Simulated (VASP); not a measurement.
# BeTe (F-43m) in VASP: single point with LDA

Aim: the single point of BeTe with LDA.

Program: VASP 6.6.1. These are calculated values, not measurements. Logs are shortened: lines on timing, memory, paths and dates and some standing lists are left out, and cuts for length are marked.

**1. Starting point**

It takes space group F-43m (No. 216, cubic). Conventional cell: a = 5.646 Å, b = 5.646 Å, c = 5.646 Å, α = 90.00°, β = 90.00°, γ = 90.00°. Around Be (site symmetry -43m) lie 4 Te at 2.44 Å. Te (site symmetry -43m) is surrounded by 4 Be at 2.44 Å.

**2. Single point, LDA**

Input file INCAR:

```
PREC     = Accurate       # precision mode
ENCUT    = 520            # plane-wave cutoff, eV
EDIFF    = 1E-7           # SCF threshold, eV
ISMEAR   = 0              # smearing method
SIGMA    = 0.01           # smearing width, eV
LREAL    = False          # projectors in reciprocal space
LASPH    = True           # aspherical terms in the spheres
NELM     = 80             # most SCF steps
ALGO     = Normal         # electronic algorithm
ISIF     = 2              # what is computed and relaxed
LWAVE    = False          # write WAVECAR
LCHARG   = True           # write CHGCAR
GGA      = CA             # functional
LELF     = True           # ELF
LVHAR    = True         
NBANDS   = 11             # bands
```

Input file KPOINTS:

```
regular mesh
0
Gamma
  8 8 8
```

Input file POSCAR:

```
BeTe
1.0
    0.0000000000      2.8228440454      2.8228440454
    2.8228440454      0.0000000000      2.8228440454
    2.8228440454      2.8228440454      0.0000000000
Be Te
1 1
Direct
    0.0000000000      0.0000000000      0.0000000000
    0.2500000000      0.2500000000      0.2500000000
```

Potentials or basis: VASP PAW LDA potentials, release 64 (Be, Te).

The run is started by

```console
$ cat potpaw_LDA.64/Be/POTCAR potpaw_LDA.64/Te/POTCAR > POTCAR
$ mpirun -np 1 vasp_std > vasp.out
```

OUTCAR:

```text
PREC = Accurate
   ENCUT = 520
   EDIFF = 1E-7
   ISMEAR = 0
   LREAL = False
   LASPH = True
   NELM = 80
   ISIF = 2
   GGA = CA

 ion  position               nearest neighbor table
   1  0.000  0.000  0.000-   2 2.44   2 2.44   2 2.44   2 2.44
   2  0.250  0.250  0.250-   1 2.44   1 2.44   1 2.44   1 2.44

  LATTYP: Found a face centered cubic cell.
 ALAT       =     5.6456880908

  Lattice vectors:

 A1 = (   0.0000000000,   2.8228440454,   2.8228440454)
 A2 = (   2.8228440454,   0.0000000000,   2.8228440454)
 A3 = (   2.8228440454,   2.8228440454,   0.0000000000)

Analysis of symmetry for initial positions (statically):
=====================================================================
 Subroutine PRICEL returns:
 Original cell was already a primitive cell.

 Routine SETGRP: Setting up the symmetry group for a
 face centered cubic supercell.

 Subroutine GETGRP returns: Found 24 space group operations
 (whereof 24 operations were pure point group operations)
 out of a pool of 48 trial point group operations.

The static configuration has the point symmetry T_d .

Analysis of symmetry for dynamics (positions and initial velocities):
=====================================================================
 Subroutine PRICEL returns:
 Original cell was already a primitive cell.

 Routine SETGRP: Setting up the symmetry group for a
 face centered cubic supercell.

 Subroutine GETGRP returns: Found 24 space group operations
 (whereof 24 operations were pure point group operations)
 out of a pool of 48 trial point group operations.

The dynamic configuration has the point symmetry T_d .

 Subroutine INISYM returns: Found 24 space group operations
 (whereof 24 operations are pure point group operations),
 and found     1 'primitive' translations

----------------------------------------------------------------------------------------

                                     Primitive cell

  volume of cell :      44.9874

  direct lattice vectors                    reciprocal lattice vectors
     0.000000000  2.822844045  2.822844045    -0.177126328  0.177126328  0.177126328
     2.822844045  0.000000000  2.822844045     0.177126328 -0.177126328  0.177126328
     2.822844045  2.822844045  0.000000000     0.177126328  0.177126328 -0.177126328

  length of vectors
     3.992104333  3.992104333  3.992104333     0.306791799  0.306791799  0.306791799

  position of ions in fractional coordinates (direct lattice)
     0.000000000  0.000000000  0.000000000
     0.250000000  0.250000000  0.250000000

  ion indices of the primitive-cell ions
   primitive index   ion index
                 1           1
                 2           2

----------------------------------------------------------------------------------------

 KPOINTS: regular mesh

Automatic generation of k-mesh.
 Grid dimensions read from file:
 generate k-points for:    8    8    8

 Generating k-lattice:

  Cartesian coordinates                     Fractional coordinates (reciprocal lattice)
    -0.022140791  0.022140791  0.022140791     0.125000000  0.000000000  0.000000000
     0.022140791 -0.022140791  0.022140791     0.000000000  0.125000000  0.000000000
     0.022140791  0.022140791 -0.022140791     0.000000000  0.000000000  0.125000000

  Length of vectors
     0.038348975  0.038348975  0.038348975

  Shift w.r.t. Gamma in fractional coordinates (k-lattice)
     0.000000000  0.000000000  0.000000000

 Subroutine IBZKPT returns following result:
 ===========================================

 Found     29 irreducible k-points:

 Following reciprocal coordinates:
            Coordinates               Weight
  0.000000  0.000000  0.000000      1.000000
  0.125000  0.000000  0.000000      8.000000
  0.250000  0.000000  0.000000      8.000000
  0.375000  0.000000  0.000000      8.000000
  0.500000  0.000000  0.000000      4.000000
  0.125000  0.125000  0.000000      6.000000
[... 16 lines left out ...]
  0.500000  0.250000  0.125000     48.000000
 -0.375000  0.250000  0.125000     24.000000
 [... further k-points ...]
   k-points           NKPTS =     29   k-points in BZ     NKDIM =     29   number of bands    NBANDS=     11
   number of dos      NEDOS =    301   number of ions     NIONS =      2
   total plane-waves  NPLWV =  27000
   dimension x,y,z NGX =    30 NGY =   30 NGZ =   30
   dimension x,y,z NGXF=    60 NGYF=   60 NGZF=   60
   ions per type =               1   1
   NGX,Y,Z   is equivalent  to a cutoff of  12.49, 12.49, 12.49 a.u.
   NGXF,Y,Z  is equivalent  to a cutoff of  24.99, 24.99, 24.99 a.u.
 SYSTEM =  unknown system
   PREC   = accura    normal or accurate (medium, high low for compatibility)
   ISTART =      0    job   : 0-new  1-cont  2-samecut
   ICHARG =      2    charge: 1-file 2-atom 10-const
   ISPIN  =      1    spin polarized calculation?
   LNONCOLLINEAR =      F non collinear calculations
   LSORBIT =      F    spin-orbit coupling
   LASPH  =      T    aspherical Exc in radial PAW
   ENCUT  =  520.0 eV  38.22 Ry    6.18 a.u.   7.42  7.42  7.42*2*pi/ulx,y,z
   NELM   =     80;   NELMIN=  2; NELMDL= -5     # of ELM steps
   EDIFF  = 0.1E-06   stopping-criterion for ELM
   LREAL  =      F    real-space projection
   EDIFFG = 0.1E-05   stopping-criterion for IOM
   NSW    =      0    number of steps for IOM
   IBRION =     -1    ionic relax: 0-MD 1-quasi-New 2-CG
   NFREE  =      0    steps in history (QN), initial steepest desc. (CG)
   ISIF   =      2    stress and relaxation
   ISYM   =      2    0-nonsym 1-usesym 2-fastsym
   POTIM  = 0.5000    time-step for ionic-motion
   TEBEG  =    0.0;   TEEND  =   0.0 temperature during run
   PSTRESS=    0.0 pullay stress
   NELECT =       8.0000    total number of electrons
   NUPDOWN=      -1.0000    fix difference up-down
   EMIN   =  10.00;   EMAX   =-10.00  energy-range for DOS
   EFERMI =   0.00;   METHOD = LEGACY
   ISMEAR =     0;   SIGMA  =   0.01  broadening in eV -4-tet -1-fermi 0-gaus
   EFERMI_NEDOS =   21; number of points for ismear=-14 and -15
   IALGO  =     38    algorithm
   IMIX   =      4    mixing-type and parameters
     AMIX     =   0.40;   BMIX     =  1.00
     AMIX_MAG =   1.60;   BMIX_MAG =  1.00
  volume/ion in A,a.u.               =      22.49       151.79
  Fermi-wavevector in a.u.,A,eV,Ry     =   0.920608  1.739696 11.531190  0.847519
  Thomas-Fermi vector in A             =   2.045932
   LORBIT       =      0    0 simple, 1 ext, 2 COOP (PROOUT), +10 PAW based schemes
   GGA     = CA    functional components
   LHFCALC =     F    Hartree Fock is set to
   AEXX    =    0.0000 exact exchange contribution
   IVDW    =     0    specifies the selected vdW correction
   LEPSILON=     F    determine dielectric tensor
   LRPA    =     F    only Hartree local field effects (RPA)
 non-spin polarized calculation
 Gauss-broadening in eV      SIGMA  =   0.01
  energy-cutoff  :      520.00
  volume of cell :       44.99
 maximum number of plane-waves:      1243
 NGX is ok and might be reduce to    30
   NGX = 15   NGY = 15   NGZ = 15

 number of electron       8.0000000 magnetization

 Free energy of the ion-electron system (eV)
  ---------------------------------------------------
  ext. energy  EPLUGINS =         0.00000000
  ---------------------------------------------------
  free energy    TOTEN  =        -8.71018540 eV

  energy without entropy =       -8.71018540  energy(sigma->0) =       -8.71018540

 E-fermi :   4.9193     XC(G=0):  -9.2419

 val. band max:        4.8603084865   @ k =   0.0000   0.0000   0.0000
 cond. band min:       6.7466176325   @ k =   0.5000   0.5000   0.0000
 fundamental gap:      1.8863091460
 Fermi energy:         4.9193458834

 k-point     1 :       0.0000    0.0000    0.0000
  band No.  band energies     occupation
      1      -7.4111      2.00000
      2       4.8603      2.00000
      3       4.8603      2.00000
      4       4.8603      2.00000
      5       8.4505      0.00000
      6       8.4505      0.00000
      7       8.4505      0.00000
      8       8.5309      0.00000
      9      13.0184      0.00000
     10      15.0822      0.00000
     11      15.0822      0.00000

 k-point     2 :       0.1250    0.0000    0.0000
  band No.  band energies     occupation
      1      -7.2660      2.00000
      2       3.5507      2.00000
      3       4.6287      2.00000
      4       4.6287      2.00000
      5       8.3323      0.00000
      6       8.7880      0.00000
      7       8.7880      0.00000
      8       9.8618      0.00000
      9      13.4270      0.00000
     10      14.1281      0.00000
     11      14.1281      0.00000

 k-point     3 :       0.2500    0.0000    0.0000
  band No.  band energies     occupation
      1      -6.8665      2.00000
      2       1.5636      2.00000
      3       4.1958      2.00000
      4       4.1958      2.00000
      5       8.1166      0.00000
      6       9.3103      0.00000
      7       9.3103      0.00000
      8      11.7543      0.00000
      9      13.7409      0.00000
     10      13.8452      0.00000
     11      13.8452      0.00000

 k-point     4 :       0.3750    0.0000    0.0000
  band No.  band energies     occupation
      1      -6.3603      2.00000
      2      -0.0007      2.00000
      3       3.8625      2.00000
      4       3.8625      2.00000
      5       7.9492      0.00000
      6       9.4449      0.00000
      7       9.4449      0.00000
      8      12.5428      0.00000
      9      14.4467      0.00000
     10      14.8629      0.00000
     11      14.8629      0.00000
[... 239 lines left out ...]
 k-point    22 :       0.3750    0.2500    0.1250
  band No.  band energies     occupation
      1      -6.5371      2.00000
      2       1.3165      2.00000
      3       2.6358      2.00000
      4       3.6481      2.00000
      5       8.4007      0.00000
      6       9.6613      0.00000
      7      10.1713      0.00000
      8      11.0733      0.00000
      9      13.8258      0.00000
     10      15.2279      0.00000
     11      15.8593      0.00000

 k-point    23 :       0.5000    0.2500    0.1250
  band No.  band energies     occupation
      1      -6.0889      2.00000
      2       0.2816      2.00000
      3       2.1032      2.00000
      4       3.1960      2.00000
      5       8.8339      0.00000
      6       9.4955      0.00000
      7      10.6996      0.00000
      8      11.6972      0.00000
      9      14.5733      0.00000
     10      15.0425      0.00000
     11      16.9368      0.00000

 k-point    24 :      -0.3750    0.2500    0.1250
  band No.  band energies     occupation
      1      -5.8643      2.00000
      2      -0.2026      2.00000
      3       1.9948      2.00000
      4       2.9745      2.00000
      5       8.9847      0.00000
      6       9.2087      0.00000
      7      11.4534      0.00000
      8      12.5023      0.00000
      9      13.2387      0.00000
     10      16.2927      0.00000
     11      16.6110      0.00000

 [... further k-points ...]
[... 5 lines left out ...]
  --------------------------------------------------------------------------------------
  -------------------------------------------------------------------------------------
  Total       -0.7280550     -0.7280550     -0.7280550     -0.0000000     -0.0000000      0.0000000
  in kB      -25.9289026    -25.9289026    -25.9289026     -0.0000000     -0.0000000      0.0000000
  external PRESSURE =     -25.9289026 kB  Pullay stress =       0.0000000 kB

 VOLUME and BASIS-vectors are now :
 -----------------------------------------------------------------------------
  energy-cutoff  :      520.00
  volume of cell :       44.99
      direct lattice vectors                 reciprocal lattice vectors
     0.000000000  2.822844045  2.822844045    -0.177126328  0.177126328  0.177126328
     2.822844045  0.000000000  2.822844045     0.177126328 -0.177126328  0.177126328
     2.822844045  2.822844045  0.000000000     0.177126328  0.177126328 -0.177126328

 POSITION                                       TOTAL-FORCE (eV/Angst)
 -----------------------------------------------------------------------------------
      0.00000      0.00000      0.00000         0.000000      0.000000      0.000000
      1.41142      1.41142      1.41142        -0.000000     -0.000000     -0.000000
 -----------------------------------------------------------------------------------
    total drift:                                0.000000      0.000000      0.000000

  FREE ENERGIE OF THE ION-ELECTRON SYSTEM (eV)
  ---------------------------------------------------
  free  energy   TOTEN  =        -8.7101853973 eV

  energy  without entropy=       -8.7101853973  energy(sigma->0) =       -8.71018540
```

Wall time 9.9 s (1 thread of Intel Xeon Platinum 8488C (Sapphire Rapids), shared host); peak memory 0.16 GiB.

What came out:

- Free energy: -8.7102 eV
- Pressure: -2.6 GPa
- Band gap on the k mesh: 1.89 eV, indirect (least direct gap 3.59 eV)

Levels at points of the mesh, in eV from the valence-band top:
```tsv
k point	band 1	band 2	band 3	band 4	band 5	band 6	band 7	band 8
(0.00, 0.00, 0.00)	-12.27	0.00	0.00	0.00	3.59	3.59	3.59	3.67
(0.50, 0.00, 0.00)	-10.96	-5.49	-1.12	-1.12	3.03	4.56	4.56	7.65
(0.50, 0.50, 0.00)	-10.48	-5.04	-2.62	-2.62	1.89	2.66	9.55	9.55
```

Caveat: spin-orbit coupling is left out, which moves the levels of the heavy elements. A hybrid or GW would open this gap; LDA tends to underestimate it.
